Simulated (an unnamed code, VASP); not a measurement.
# Cross-check of BiPO4 (P2_1/m) between VASP and the unnamed code

Wanted: the spread between two codes on one cell, functional and k mesh. The cell is taken from a series of runs on this material, whose earlier steps may have relaxed, scaled, displaced or heated it; both programs get it as it stands.

Main program and level: unnamed code; plane waves, with VASP 6.6.1 beside it; PBE0.

### Step 1. The starting structure

The structure is monoclinic, space group P2_1/m (No. 11). The conventional cell has a = 4.722 Å, b = 7.198 Å, c = 4.730 Å, α = 90.00°, β = 95.50°, γ = 90.00°. Bi has 8 O at 2.37 to 2.71 Å nearest. Nearest to P lie 4 O at 1.54 to 1.56 Å. Nearest to O lie 1 P at 1.56 Å and 2 Bi at 2.39 to 2.41 Å. O has 1 P at 1.54 Å and 2 Bi at 2.37 to 2.71 Å nearest. Nearest to O lie 1 P at 1.54 Å and 2 Bi at 2.42 to 2.68 Å. Farther neighbours and most contacts between anions are not listed.

Coordinates:

```xyz
12
Lattice="4.7220 0.0000 -0.0240 0.0000 7.1984 0.0000 -0.4297 0.0000 4.7107" Properties=species:S:1:pos:R:3 pbc="T T T"
Bi    0.5855    5.3988    0.6259
Bi    3.7067    1.7996    4.0607
P     2.8316    5.3988    3.0657
P     1.4606    1.7996    1.6210
O     3.4903    4.1881    3.7962
O     1.1585    1.7996    3.1341
O     0.8019    0.5889    0.8905
O     0.8019    3.0103    0.8905
O     3.4903    6.6095    3.7962
O     3.1337    5.3988    1.5526
O     1.2965    5.3988    3.2064
O     2.9957    1.7996    1.4802
```

### Step 2. VASP: single point, PBE0

A single point takes one fixed geometry, so differences don't come from the geometry; what else differs is listed under the comparison.

Lines of VASP's logs that name or quote its potential files are left out.

The run reads the wave functions of an earlier VASP run, which isn't shown here.

INCAR reads:

```
SYSTEM = BiPO4
PREC = Accurate
ENCUT = 520
EDIFF = 1E-06
NELM = 100
ISMEAR = -1
SIGMA = 0.01
LREAL = .FALSE.
ALGO = Normal
LHFCALC = .TRUE.
AEXX = 0.25
GGA = PE
LASPH = .TRUE.
NBANDS = 56
PRECFOCK = Fast
LORBIT = 11
LWAVE = .FALSE.
LCHARG = .FALSE.
NCORE = 8
ISIF = 2
```

POSCAR reads:

```
BiPO4
1.0
    4.7219526500      0.0000000000     -0.0240189500
    0.0000000000      7.1984215850      0.0000000000
   -0.4297269000      0.0000000000      4.7106724900
Bi P O
2 2 8
Direct
    0.1361500000      0.7500000000      0.1335700000
    0.8638500000      0.2500000000      0.8664300000
    0.6592000000      0.7500000000      0.6541600000
    0.3408000000      0.2500000000      0.3458400000
    0.8128900000      0.5818100000      0.8100100000
    0.3060400000      0.2500000000      0.6668800000
    0.1871100000      0.0818100000      0.1899900000
    0.1871100000      0.4181900000      0.1899900000
    0.8128900000      0.9181900000      0.8100100000
    0.6939600000      0.7500000000      0.3331200000
    0.3366800000      0.7500000000      0.6823900000
    0.6633200000      0.2500000000      0.3176100000
```

KPOINTS reads:

```
Automatic mesh
0
Gamma
2 2 2
0 0 0
```

The projector-augmented-wave data sets are Bi_d, P and O (PBE family, release 64).

Started as:

```sh
$ mpirun -np 8 vasp_std
```

Numbers of over 12 decimals in the logs are rounded to 6 here.

What it wrote:

```text
[banner, memory and clock lines left out]
running    8 mpi-ranks, on    1 nodes
 distrk:  each k-point on    8 cores,    1 groups
 distr:  one band on    8 cores,    1 groups

 POSCAR found type information on POSCAR BiP O
 POSCAR found :  3 types and      12 ions
|                                                                             |
|           W    W    AA    RRRRR   N    N  II  N    N   GGGG   !!!           |
|           W    W   A  A   R    R  NN   N  II  NN   N  G    G  !!!           |
|           W    W  A    A  R    R  N N  N  II  N N  N  G       !!!           |
|           W WW W  AAAAAA  RRRRR   N  N N  II  N  N N  G  GGG   !            |
|           WW  WW  A    A  R   R   N   NN  II  N   NN  G    G                |
|           W    W  A    A  R    R  N    N  II  N    N   GGGG   !!!           |
|                                                                             |
|     For optimal performance we recommend to set                             |
|       NCORE = 2 up to number-of-cores-per-socket                            |
|     NCORE specifies how many cores store one orbital (NPAR=cpu/NCORE).      |
|     This setting can greatly improve the performance of VASP for DFT.       |
|     The default, NCORE=1 might be grossly inefficient on modern             |
|     multi-core architectures or massively parallel machines. Do your        |
|     Unfortunately you need to use the default for GW and RPA                |
|     calculations (for HF NCORE is supported but not extensively tested      |
|     yet).                                                                   |
|                                                                             |

 LDA part: xc-table for (Slater+PW92), standard interpolation
 found WAVECAR, reading the header
 POSCAR, INCAR and KPOINTS ok, starting setup
 FFT: planning ... GRIDC
 FFT: planning ... GRID_SOFT
 FFT: planning ... GRID
 reading WAVECAR
 the WAVECAR file was read successfully
 initial charge from wavefunction
 entering main loop
       N       E                     dE             d eps       ncg     rms          rms(c)
DAV:   1    -0.109152737948E+03   -0.10915E+03   -0.18344E+00  1152   0.940E+00    0.220E+00
DAV:   2    -0.109203511552E+03   -0.50774E-01   -0.28816E-01  1104   0.238E+00    0.253E+00
DAV:   3    -0.109194569436E+03    0.89421E-02   -0.21609E-02  1312   0.957E-01    0.157E+00
DAV:   4    -0.109192976563E+03    0.15929E-02   -0.60093E-03  1352   0.414E-01    0.897E-01
DAV:   5    -0.109192367591E+03    0.60897E-03   -0.61683E-04  1264   0.152E-01    0.482E-01
DAV:   6    -0.109192137010E+03    0.23058E-03   -0.22269E-04  1216   0.852E-02    0.269E-01
DAV:   7    -0.109192076210E+03    0.60799E-04   -0.48743E-05  1256   0.466E-02    0.155E-01
DAV:   8    -0.109192057238E+03    0.18973E-04   -0.11693E-05  1272   0.257E-02    0.881E-02
DAV:   9    -0.109192052916E+03    0.43220E-05   -0.51991E-06  1080   0.151E-02    0.494E-02
DAV:  10    -0.109192052518E+03    0.39739E-06   -0.13326E-06   728   0.820E-03
   1 F= -.10919205E+03 E0= -.10919205E+03  d E =-.250040E-11
```

From OUTCAR (step 2):

```text
ion  position               nearest neighbor table
   1  0.136  0.750  0.134-  10 2.37   9 2.39   5 2.39   7 2.41   8 2.41  11 2.42  11 2.68  10 2.71
                             3 3.04   3 3.32
   2  0.864  0.250  0.866-   6 2.37   7 2.39   8 2.39   5 2.41   9 2.41  12 2.42  12 2.68   6 2.71
                             4 3.04   4 3.32
   3  0.659  0.750  0.654-  11 1.54  10 1.54   5 1.56   9 1.56   1 3.04   1 3.32
   4  0.341  0.250  0.346-  12 1.54   6 1.54   8 1.56   7 1.56   2 3.04   2 3.32
   5  0.813  0.582  0.810-   3 1.56   1 2.39   2 2.41
   6  0.306  0.250  0.667-   4 1.54   2 2.37   2 2.71
   7  0.187  0.082  0.190-   4 1.56   2 2.39   1 2.41
   8  0.187  0.418  0.190-   4 1.56   2 2.39   1 2.41
   9  0.813  0.918  0.810-   3 1.56   1 2.39   2 2.41
  10  0.694  0.750  0.333-   3 1.54   1 2.37   1 2.71
  11  0.337  0.750  0.682-   3 1.54   1 2.42   1 2.68
  12  0.663  0.250  0.318-   4 1.54   2 2.42   2 2.68

  LATTYP: Found a simple monoclinic cell.
 ALAT       =     4.7220137377
 B/A-ratio  =     1.5244389332
 C/A-ratio  =     1.0017405433
 COS(beta)  =    -0.0959112670

 Subroutine GETGRP returns: Found  4 space group operations
 (whereof  2 operations were pure point group operations)

The static configuration has the point symmetry S_2 .
 The point group associated with its full space group is C_2h.

 Found      8 irreducible k-points:

   k-points           NKPTS =      8   k-points in BZ     NKDIM =      8   number of bands    NBANDS=     56

   dimension x,y,z NGX =    36 NGY =   54 NGZ =   36
   dimension x,y,z NGXF=    72 NGYF=  108 NGZF=   72

   ENCUT  =  520.0 eV  38.22 Ry    6.18 a.u.   8.78 13.38  8.80*2*pi/ulx,y,z

   NELECT =      88.0000    total number of electrons

 k-points in reciprocal lattice and weights: Automatic mesh
   0.00000000  0.00000000  0.00000000       0.125
   0.50000000  0.00000000 -0.00000000       0.125
   0.00000000  0.50000000  0.00000000       0.125
   0.50000000  0.50000000 -0.00000000       0.125
   0.00000000  0.00000000  0.50000000       0.125
   0.50000000  0.00000000  0.50000000       0.125
   0.00000000  0.50000000  0.50000000       0.125
   0.50000000  0.50000000  0.50000000       0.125

  exchange ACFDT corr.  =         0.00000000  see jH, gK, PRB 81, 115126

 average (electrostatic) potential at core
       1 -99.8931       2 -99.8931       3 -81.3698       4 -81.3698       5 -63.6257
       6 -63.5092       7 -63.6257       8 -63.6257       9 -63.6257      10 -63.5092
      11 -63.4622      12 -63.4622

 E-fermi :   2.7822

 k-point     1 :       0.0000    0.0000    0.0000
  band No.  band energies     occupation
    ...
     40       0.7759      2.00000
     41       0.7801      2.00000
     42       1.1025      2.00000
     43       1.1439      2.00000
     44       1.2589      2.00000
     45       9.6579      0.00000
     46      10.5657      0.00000
     47      10.7012      0.00000
     48      10.7637      0.00000
     49      11.1498      0.00000
    ...

 k-point     2 :       0.5000    0.0000   -0.0000
  band No.  band energies     occupation
    ...
     40       0.8243      2.00000
     41       1.6404      2.00000
     42       1.6801      2.00000
     43       2.0969      2.00000
     44       2.1100      2.00000
     45       8.4995      0.00000
     46       9.1750      0.00000
     47      10.3112      0.00000
     48      10.4020      0.00000
     49      11.1513      0.00000
    ...

 k-point     3 :       0.0000    0.5000    0.0000
  band No.  band energies     occupation
    ...
     40       0.8659      2.00000
     41       1.0801      2.00000
     42       1.0801      2.00000
     43       1.4825      2.00000
     44       1.4825      2.00000
     45       9.8980      0.00000
     46       9.8980      0.00000
     47      10.1725      0.00000
     48      10.1725      0.00000
     49      11.0455      0.00000
    ...

  Total       -2.5053986     -2.0795645     -2.4459115      0.0000000      0.0000000     -0.0412317
  in kB      -25.0811343    -20.8181791    -24.4856181      0.0000000      0.0000000     -0.4127634
  external PRESSURE =     -23.4616438 kB  Pullay stress =       0.0000000 kB

  energy-cutoff  :      520.00
  volume of cell :      160.04
      direct lattice vectors                 reciprocal lattice vectors
     4.721952650  0.000000000 -0.024018950     0.211875111  0.000000000  0.019328118
     0.000000000  7.198421585  0.000000000     0.000000000  0.138919343  0.000000000
    -0.429726900  0.000000000  4.710672490     0.001080317  0.000000000  0.212382466

 POSITION                                       TOTAL-FORCE (eV/Angst)
 -----------------------------------------------------------------------------------
      0.58550      5.39882      0.62593        -0.143396     -0.000000     -0.123451
      3.70673      1.79961      4.06072         0.143396      0.000000      0.123451
      2.83160      5.39882      3.06570        -0.049820      0.000000     -0.046363
      1.46062      1.79961      1.62095         0.049820      0.000000      0.046363
      3.49035      4.18811      3.79617        -0.316141      0.535349     -0.350567
      1.15853      1.79961      3.13410         0.077620      0.000000     -0.857669
      0.80188      0.58890      0.89049         0.316141      0.535349      0.350567
      0.80188      3.01031      0.89049         0.316141     -0.535349      0.350567
      3.49035      6.60952      3.79617        -0.316141     -0.535349     -0.350567
      3.13370      5.39882      1.55255        -0.077620      0.000000      0.857669
      1.29655      5.39882      3.20643         0.880990      0.000000     -0.017882
      2.99568      1.79961      1.48022        -0.880990      0.000000      0.017882
 -----------------------------------------------------------------------------------
    total drift:                                0.000004      0.000003     -0.000003

  FREE ENERGIE OF THE ION-ELECTRON SYSTEM (eV)
  ---------------------------------------------------
  free  energy   TOTEN  =      -109.1920525181 eV

  energy  without entropy=     -109.1920525181  energy(sigma->0) =     -109.19205252

 total charge
# of ion       s       p       d       tot
------------------------------------------
    1        1.766   0.612  10.018  12.396
    2        1.766   0.612  10.018  12.396
    3        0.912   1.503   0.000   2.415
    4        0.912   1.503   0.000   2.415
    5        1.573   3.607   0.000   5.180
    6        1.575   3.593   0.000   5.168
    7        1.573   3.607   0.000   5.180
    8        1.573   3.607   0.000   5.180
    9        1.573   3.607   0.000   5.180
   10        1.575   3.593   0.000   5.168
   11        1.575   3.591   0.000   5.166
   12        1.575   3.591   0.000   5.166
--------------------------------------------------
tot         17.949  33.029  20.036  71.013

[... 3 further parts left out ...]
```

The k-mesh is coarse for unscreened exact exchange, which converges slowly with it.

(Part 1 of 2 ends here.)

[Lines on the potential files, build, host, timing and source positions are cut from VASP's logs without a mark.]

[Logs are printed without paths, hosts, clocks, repeated set-up lines and the standing remarks that a program may print on its own settings, such as how far it seeks lower states.]

[Hosts, paths, dates, database ids (printed as entryN), source tags and the programs' standing remarks are cut or masked in the printed files.]

[VASP runs that did not converge can be left out without a line of their own.]
